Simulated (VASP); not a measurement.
Write the native input for VASP 6.6.1 that does the following.

```yaml
Task: single point
Functional: PBE
Potentials_or_basis: VASP PAW PBE potentials, release 64 (Ta_pv, Al, O)
Cutoff: 520 eV
k_mesh: 2 × 3 × 2
Occupations: gaussian, width 0.1 eV
Spin: no spin polarisation
Dipole_correction: no
Further_INCAR_settings: LREAL = Auto; ALGO = Fast; EDIFF = 1e-06; NBANDS = 92
```

The structure of Ta4Al3O16 (a cell with a defect) lies in POSCAR:

```
Ta4Al3O16
1.0
    0.0000003100      7.6581420000      0.0000001000
    6.1527779200     -1.9145357500     -0.0000000200
    1.9926180000      0.0000000000     -6.2286700000
Ta Al O
4 3 16
Direct
    0.0535326078      0.2103430621      0.7801675159
    0.4428387264      0.7857820623      0.2291680292
    0.5531479189      0.2120327657      0.7707168707
    0.9502551496      0.7774082422      0.2326158039
    0.3965172036      0.5999167424     -0.1796222905
    0.5956670259      0.3849265647      0.1934390571
    0.9038820183      0.5962875583      0.8236304184
    0.0619938824      0.2488049410      0.4946203606
    0.4267094683      0.7166921281      0.5249502748
    0.1364843255      0.5425452856      0.8153430833
    0.4021979064      0.4979518815      0.1264489900
    0.0242682873      0.1008542100      0.1259596351
    0.4681433424      0.8873645698      0.8646412523
    0.3232867072      0.2847638183      0.8003633242
    0.1849539466      0.7300164472      0.2156298221
    0.5687246275      0.2751241162      0.4797634248
    0.9316608951      0.7101248596      0.5296736027
    0.6346152276      0.5369137286      0.8299568050
    0.8458002305      0.4917684452      0.1286080455
    0.5288308198      0.1161897926      0.1299977444
    0.9766882534      0.8808351239      0.8674155285
    0.8190380403      0.2804970427      0.8019578941
    0.6831463075      0.7325825226      0.2294725927
```

One way to write it, as run:

INCAR

```
SYSTEM = Ta4Al3O16
PREC     = Accurate       ! precision mode
ENCUT    = 520            ! plane-wave cutoff, eV
EDIFF    = 1E-6           ! SCF threshold, eV
ISMEAR   = 0              ! smearing method
SIGMA    = 0.1            ! smearing width, eV
LREAL    = Auto         
LASPH    = .True.         ! aspherical terms in the spheres
NELM     = 100            ! most SCF steps
ALGO     = Fast           ! electronic algorithm
ISIF     = 2              ! what is computed and relaxed
LWAVE    = .False.        ! write WAVECAR
LCHARG   = .True.         ! write CHGCAR
GGA      = PE             ! functional
LELF     = .True.         ! ELF
LVHAR    = .True.       
NBANDS   = 92             ! bands
```

KPOINTS

```
Automatic mesh
0
Gamma
  2 3 2
  0 0 0
```

Potentials or basis: VASP PAW PBE potentials, release 64 (Ta_pv, Al, O).

Run with:

```console
$ cat potpaw_PBE.64/Ta_pv/POTCAR potpaw_PBE.64/Al/POTCAR potpaw_PBE.64/O/POTCAR > POTCAR
$ mpirun -np 1 vasp_std > vasp.out
```

Results of the run:

| Property | Result |
| --- | --- |
| Pressure | 2.5 GPa |
| Largest force | 0.240 eV/Å |
| Band gap on the k mesh | none (metal or under the smearing width) |

Caveat: the k mesh is coarse (spacing up to 0.50 Å⁻¹), so the values aren't converged; an odd number of electrons without spin polarisation forces a metal; a magnetic or distorted state may lie lower.

It took 4.8 min on 1 thread of Intel(R) Xeon(R) Platinum 8488C (Sapphire Rapids), with other jobs on the host, peak memory 0.44 GiB.
